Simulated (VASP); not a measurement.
# MnAs (NiAs type): computed properties

These are LDA (Ceperley-Alder, Perdew-Zunger), VASP's LDA PAW potentials (set 64) (plane waves; VASP) values and carry that method's errors.

- space group = P6_3/mmc (194)
- cell = a = 3.480 Å, b = 3.480 Å, c = 5.249 Å, α = 90.00°, β = 90.00°, γ = 120.00°
- volume per atom = 13.76 Å^3/atom
- band gap (over mesh and band path) = none (metal, semimetal or under 0.01 eV)
- cell moment = 3.60 μB
- band gap with spin-orbit coupling = none (metallic)
- density = 7.84 g/cm³

```yaml
crystal:
  lattice:
    - [1.73988, -3.01356, 0.00000]
    - [1.73988, 3.01356, 0.00000]
    - [0.00000, 0.00000, 5.24883]
  atoms:
    - { symbol: Mn, position: [0.00000, 0.00000, 0.50000], spin: 1.8 }
    - { symbol: Mn, position: [0.00000, 0.00000, 0.00000], spin: 1.8 }
    - { symbol: As, position: [0.33333, 0.66667, 0.25000], spin: -0.1 }
    - { symbol: As, position: [0.66667, 0.33333, 0.75000], spin: -0.1 }
```

Measured: a 3.722 Å (computed value off by -6.5 %), c 5.702 Å (computed value off by -7.9 %), as given by J. N. Gonçalves et al., Physical Review B (2011), arXiv:1402.0352. The calculation is for a static lattice, while the measured a, c hold thermal and zero-point effects, which are only a small part of the difference. The run is ferromagnetic and ended in a low-moment state (about 1.8 μB per Mn), while real ferromagnetic MnAs has a much larger moment. The strongly contracted cell goes with this low moment.

The compound is MnAs in the NiAs type structure. It was relaxed first, which changed the volume by -19 %. Symmetry was kept, so distortions that lower it aren't found.
